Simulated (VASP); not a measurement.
# LiH (Fm-3m) in VASP: a series of runs, part 2 of 2

VASP 6.6.1. The steps go on from the part before.

## 3. Relaxation of cell and atoms, RPBE

This run uses another cell than the first one, of 8.45 Å³/atom, 1.003 times its volume.

Input file INCAR:

```
SYSTEM = LiH
PREC = Accurate ; ENCUT = 600
EDIFF = 1E-7 ; ISMEAR = 0
SIGMA = 0.02 ; LREAL = .False.
LASPH = .True. ; NELM = 100
ALGO = Normal ; ISIF = 3
LWAVE = .False. ; LCHARG = .False.
GGA = RP ; IBRION = 2
NSW = 100 ; EDIFFG = -0.005
```

Input file KPOINTS:

```
regular mesh
0
Gamma
  10 10 10
  0 0 0
```

Input file POSCAR:

```
LiH
1.0
    0.0000000000      2.0367500000      2.0367500000
    2.0367500000      0.0000000000      2.0367500000
    2.0367500000      2.0367500000      0.0000000000
Li H
1 1
Direct
    0.0000000000      0.0000000000      0.0000000000
    0.5000000000      0.5000000000      0.5000000000
```

Potentials or basis: VASP PAW PBE potentials, release 64 (Li_sv, H).

Started as:

```
$ cat potpaw_PBE.64/Li_sv/POTCAR potpaw_PBE.64/H/POTCAR > POTCAR
$ mpirun -np 1 vasp_std > vasp.out
```

OUTCAR:

```text
SYSTEM = LiH
   PREC = Accurate
   ENCUT = 600
   EDIFF = 1E-7
   ISMEAR = 0
   LREAL = .False.
   LASPH = .True.
   NELM = 100
   ISIF = 3
   GGA = RP
   IBRION = 2
   NSW = 100
   EDIFFG = -0.005

 ion  position               nearest neighbor table
   1  0.000  0.000  0.000-
   2  0.500  0.500  0.500-

  LATTYP: Found a face centered cubic cell.
 ALAT       =     4.0735000000

  Lattice vectors:

 A1 = (   0.0000000000,   2.0367500000,   2.0367500000)
 A2 = (   2.0367500000,   0.0000000000,   2.0367500000)
 A3 = (   2.0367500000,   2.0367500000,   0.0000000000)

Analysis of symmetry for initial positions (statically):
=====================================================================
 Subroutine PRICEL returns:
 Original cell was already a primitive cell.

 Routine SETGRP: Setting up the symmetry group for a
 face centered cubic supercell.

 Subroutine GETGRP returns: Found 48 space group operations
 (whereof 48 operations were pure point group operations)
 out of a pool of 48 trial point group operations.

The static configuration has the point symmetry O_h .

Analysis of symmetry for dynamics (positions and initial velocities):
=====================================================================
 Subroutine PRICEL returns:
 Original cell was already a primitive cell.

 Routine SETGRP: Setting up the symmetry group for a
 face centered cubic supercell.

 Subroutine GETGRP returns: Found 48 space group operations
 (whereof 48 operations were pure point group operations)
 out of a pool of 48 trial point group operations.

The dynamic configuration has the point symmetry O_h .

 Subroutine INISYM returns: Found 48 space group operations
 (whereof 48 operations are pure point group operations),
 and found     1 'primitive' translations

----------------------------------------------------------------------------------------

                                     Primitive cell

  volume of cell :      16.8983

  direct lattice vectors                    reciprocal lattice vectors
     0.000000000  2.036750000  2.036750000    -0.245489137  0.245489137  0.245489137
     2.036750000  0.000000000  2.036750000     0.245489137 -0.245489137  0.245489137
     2.036750000  2.036750000  0.000000000     0.245489137  0.245489137 -0.245489137

  length of vectors
     2.880399473  2.880399473  2.880399473     0.425199658  0.425199658  0.425199658

  position of ions in fractional coordinates (direct lattice)
     0.000000000  0.000000000  0.000000000
     0.500000000  0.500000000  0.500000000

  ion indices of the primitive-cell ions
   primitive index   ion index
                 1           1
                 2           2

----------------------------------------------------------------------------------------

 KPOINTS: regular mesh

Automatic generation of k-mesh.
 Grid dimensions read from file:
 generate k-points for:   10   10   10

 Generating k-lattice:

[... 19 lines left out ...]
  0.100000  0.000000  0.000000      8.000000
  0.200000  0.000000  0.000000      8.000000
  0.300000  0.000000  0.000000      8.000000
  0.400000  0.000000  0.000000      8.000000
  0.500000  0.000000  0.000000      4.000000
[... 16 lines left out ...]
  0.300000  0.300000  0.000000      6.000000
  0.400000  0.300000  0.000000     24.000000
 [... further k-points ...]
   k-points           NKPTS =     47   k-points in BZ     NKDIM =     47   number of bands    NBANDS=      6
   number of dos      NEDOS =    301   number of ions     NIONS =      2
   total plane-waves  NPLWV =  13824
   dimension x,y,z NGX =    24 NGY =   24 NGZ =   24
   dimension x,y,z NGXF=    48 NGYF=   48 NGZF=   48
   ions per type =               1   1
   NGX,Y,Z   is equivalent  to a cutoff of  13.85, 13.85, 13.85 a.u.
   NGXF,Y,Z  is equivalent  to a cutoff of  27.70, 27.70, 27.70 a.u.
 SYSTEM =  LiH
   PREC   = accura    normal or accurate (medium, high low for compatibility)
   ISTART =      0    job   : 0-new  1-cont  2-samecut
   ICHARG =      2    charge: 1-file 2-atom 10-const
   ISPIN  =      1    spin polarized calculation?
   LNONCOLLINEAR =      F non collinear calculations
   LSORBIT =      F    spin-orbit coupling
   LASPH  =      T    aspherical Exc in radial PAW
   ENCUT  =  600.0 eV  44.10 Ry    6.64 a.u.   5.75  5.75  5.75*2*pi/ulx,y,z
   NELM   =    100;   NELMIN=  2; NELMDL= -5     # of ELM steps
   EDIFF  = 0.1E-06   stopping-criterion for ELM
   LREAL  =      F    real-space projection
   EDIFFG = -.5E-02   stopping-criterion for IOM
   NSW    =    100    number of steps for IOM
   IBRION =      2    ionic relax: 0-MD 1-quasi-New 2-CG
   NFREE  =      1    steps in history (QN), initial steepest desc. (CG)
   ISIF   =      3    stress and relaxation
   ISYM   =      2    0-nonsym 1-usesym 2-fastsym
   POTIM  = 0.5000    time-step for ionic-motion
   TEBEG  =    0.0;   TEEND  =   0.0 temperature during run
   PSTRESS=    0.0 pullay stress
   NELECT =       4.0000    total number of electrons
   NUPDOWN=      -1.0000    fix difference up-down
   EMIN   =  10.00;   EMAX   =-10.00  energy-range for DOS
   EFERMI =   0.00;   METHOD = LEGACY
   ISMEAR =     0;   SIGMA  =   0.02  broadening in eV -4-tet -1-fermi 0-gaus
   EFERMI_NEDOS =   21; number of points for ismear=-14 and -15
   IALGO  =     38    algorithm
   IMIX   =      4    mixing-type and parameters
     AMIX     =   0.40;   BMIX     =  1.00
     AMIX_MAG =   1.60;   BMIX_MAG =  1.00
  volume/ion in A,a.u.               =       8.45        57.02
  Fermi-wavevector in a.u.,A,eV,Ry     =   1.012699  1.913724 13.953585  1.025560
  Thomas-Fermi vector in A             =   2.145824
   LORBIT       =      0    0 simple, 1 ext, 2 COOP (PROOUT), +10 PAW based schemes
   GGA     = RP    functional components
   LHFCALC =     F    Hartree Fock is set to
   AEXX    =    0.0000 exact exchange contribution
   IVDW    =     0    specifies the selected vdW correction
   LEPSILON=     F    determine dielectric tensor
   LRPA    =     F    only Hartree local field effects (RPA)
 conjugate gradient relaxation of ions
 non-spin polarized calculation
 Gauss-broadening in eV      SIGMA  =   0.02
  energy-cutoff  :      600.00
  volume of cell :       16.90
 maximum number of plane-waves:       588
   NGX = 11   NGY = 11   NGZ = 11

--------------------------------------- Ionic step        1  -------------------------------------------

 number of electron       3.9999999 magnetization

 Free energy of the ion-electron system (eV)
  ---------------------------------------------------
  ext. energy  EPLUGINS =         0.00000000
  ---------------------------------------------------
  free energy    TOTEN  =        -6.02010617 eV

  energy without entropy =       -6.02010617  energy(sigma->0) =       -6.02010617

------------------------ aborting loop because EDIFF is reached ----------------------------------------

  FORCE on cell =-STRESS in cart. coord.  units (eV):
  Direction    XX          YY          ZZ          XY          YZ          ZX
  --------------------------------------------------------------------------------------
  -------------------------------------------------------------------------------------
  Total       -0.0540034     -0.0540034     -0.0540034      0.0000000     -0.0000000      0.0000000
  in kB       -5.1202208     -5.1202208     -5.1202208      0.0000000     -0.0000000      0.0000000
  external PRESSURE =      -5.1202208 kB  Pullay stress =       0.0000000 kB
[... 59 lines left out ...]
--------------------------------------- Ionic step        3  -------------------------------------------

 number of electron       3.9999996 magnetization

 Free energy of the ion-electron system (eV)
  ---------------------------------------------------
  ext. energy  EPLUGINS =         0.00000000
  ---------------------------------------------------
  free energy    TOTEN  =        -6.02052255 eV

  energy without entropy =       -6.02052255  energy(sigma->0) =       -6.02052255

 E-fermi :   0.0988     XC(G=0):  -8.2755

 val. band max:       -0.0221807947   @ k =   0.5000   0.5000   0.0000
 cond. band min:       3.1391424398   @ k =   0.5000   0.5000   0.0000
 fundamental gap:      3.1613232345
 Fermi energy:         0.0988139977

 k-point     1 :       0.0000    0.0000    0.0000
  band No.  band energies     occupation
      1     -44.5173      2.00000
      2      -5.2678      2.00000
      3      15.7018      0.00000
      4      17.8680      0.00000
      5      17.8680      0.00000
      6      17.8680      0.00000
[... 199 lines left out ...]
 k-point    24 :       0.4000    0.3000    0.0000
  band No.  band energies     occupation
      1     -44.4762      2.00000
      2      -2.2153      2.00000
      3       6.6769      0.00000
      4      10.4845      0.00000
      5      11.8156      0.00000
      6      16.0832      0.00000

 [... further k-points ...]
[... 5 lines left out ...]
  --------------------------------------------------------------------------------------
  -------------------------------------------------------------------------------------
  Total        0.0004105      0.0004105      0.0004105     -0.0000000     -0.0000000      0.0000000
  in kB        0.0395381      0.0395381      0.0395381     -0.0000000     -0.0000000      0.0000000
  external PRESSURE =       0.0395381 kB  Pullay stress =       0.0000000 kB
[... 17 lines left out ...]
  FREE ENERGIE OF THE ION-ELECTRON SYSTEM (eV)
  ---------------------------------------------------
  free  energy   TOTEN  =        -6.0205225481 eV

  energy  without entropy=       -6.0205225481  energy(sigma->0) =       -6.02052255

 reached required accuracy - stopping structural energy minimisation
```

CONTCAR:

```text
LiH
   1.00000000000000
     0.0000000000000000    2.0261374391959919    2.0261374391959919
     2.0261374391959919   -0.0000000000000000    2.0261374391959919
     2.0261374391959919    2.0261374391959919   -0.0000000000000000
  Li              H
     1     1
Direct
     0.0000000000000000    0.0000000000000000    0.0000000000000000
     0.5000000000000000    0.5000000000000000    0.5000000000000000

  0.00000000E+00  0.00000000E+00  0.00000000E+00
  0.00000000E+00  0.00000000E+00  0.00000000E+00
```

Run time: 7.7 s. Hardware: 1 thread of Intel Xeon Platinum 8488C (Sapphire Rapids), shared host; peak memory 0.12 GiB.

What came out:

```
Free energy                            : -6.0205 eV
Relaxed volume                         : 8.32 Å³/atom
Relaxed cell                           : a = 2.865 Å, b = 2.865 Å, c = 2.865 Å, α = 60.00°, β = 60.00°, γ = 60.00°
Space group after relaxing (to 0.05 Å) : Fm-3m (No. 225)
Energy gained by relaxing              : 0.2 meV/atom
Ionic steps                            : 3
Pressure after relaxing                : 0.0 GPa
Band gap on the k mesh                 : 3.16 eV, direct
```

The path:
```tsv
step	energy change (eV)	largest force (eV/Å)	pressure (GPa)	volume (Å³)
1	0.0000	0.0000	-0.51	16.90
2	-0.0002	0.0000	-0.39	16.83
3	-0.0004	0.0000	0.00	16.64
```

Final structure:
```
Li H
1.0
     0.00000    2.02614    2.02614
     2.02614    0.00000    2.02614
     2.02614    2.02614    0.00000
Li H
1 1
Cartesian
  0.0000 0.0000 0.0000
  2.0261 2.0261 2.0261
```

Caveat: the cutoff is under 1.25 times the usual one of these potentials, so pressure, stress and relaxed cells hold a basis-set (Pulay) error; the PAW data sets were made with another functional, which shifts forces and pressure a little. Expect the measured gap to be larger: semilocal functionals such as RPBE lack the derivative discontinuity.
